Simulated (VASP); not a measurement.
Set up this calculation in VASP 6.6.1, as the native input.

* Task: work function
* Functional: PBE
* Potentials or basis: VASP PAW PBE potentials, release 64 (Zr_sv, Cd)
* Cutoff: 520 eV
* k mesh: 6 × 6 × 1
* Occupations: gaussian, width 0.05 eV
* Spin: no spin polarisation
* Dipole correction: yes
* Further INCAR settings: ALGO = Fast; EDIFF = 1e-06

The structure of Zr7Cd3 lies in POSCAR:

```
Zr7Cd3
1.0
    4.4551734700      0.0000000000      0.0000000000
    0.0000000000      4.4551734700      0.0000000000
    0.0000000000      0.0000000000     23.9103469400
Zr Cd
7 3
Direct
    0.5000000000      0.5000000000      0.3136717346
    0.0000000000      0.5000000000      0.4068358673
    0.5000000000      0.0000000000      0.4068358673
    0.5000000000      0.5000000000      0.5000000000
    0.0000000000      0.5000000000      0.5931641327
    0.5000000000      0.0000000000      0.5931641327
    0.5000000000      0.5000000000      0.6863282654
    0.0000000000      0.0000000000      0.3136717346
    0.0000000000      0.0000000000      0.5000000000
    0.0000000000      0.0000000000      0.6863282654
```

The cell isn't the ideal one: the (1 0 0) slab of Zr3Cd, cut from the database cell, not relaxed.

The input as run:

INCAR

```
PREC = Accurate ; ENCUT = 520
EDIFF = 1E-6 ; ISMEAR = 0
SIGMA = 0.05 ; LREAL = False
LASPH = True ; NELM = 60
ALGO = Fast ; ISIF = 2
LWAVE = False ; LCHARG = True
LDIPOL = True ; IDIPOL = 3
DIPOL = 0.5 0.5 0.500 ; GGA = PE
LELF = True ; LVHAR = True
LVACPOTAV = True
```

KPOINTS

```
regular mesh
0
Gamma
  6 6 1
```

Potentials or basis: VASP PAW PBE potentials, release 64 (Zr_sv, Cd).

The run is started by

```sh
$ cat potpaw_PBE.64/Zr_sv/POTCAR potpaw_PBE.64/Cd/POTCAR > POTCAR
$ mpirun -np 1 vasp_std > vasp.out
```

Results of the run:

```json
{
 "Largest force": "0.690 eV/Å",
 "Band gap on the k mesh": "none (metal or under the smearing width)",
 "Work function of the upper face": "3.54 eV",
 "Work function of the lower face": "3.54 eV"
}
```

Wall time 11 min on 1 thread of Intel(R) Xeon(R) 6975P-C (Granite Rapids) (shared host), peak memory 0.63 GiB.
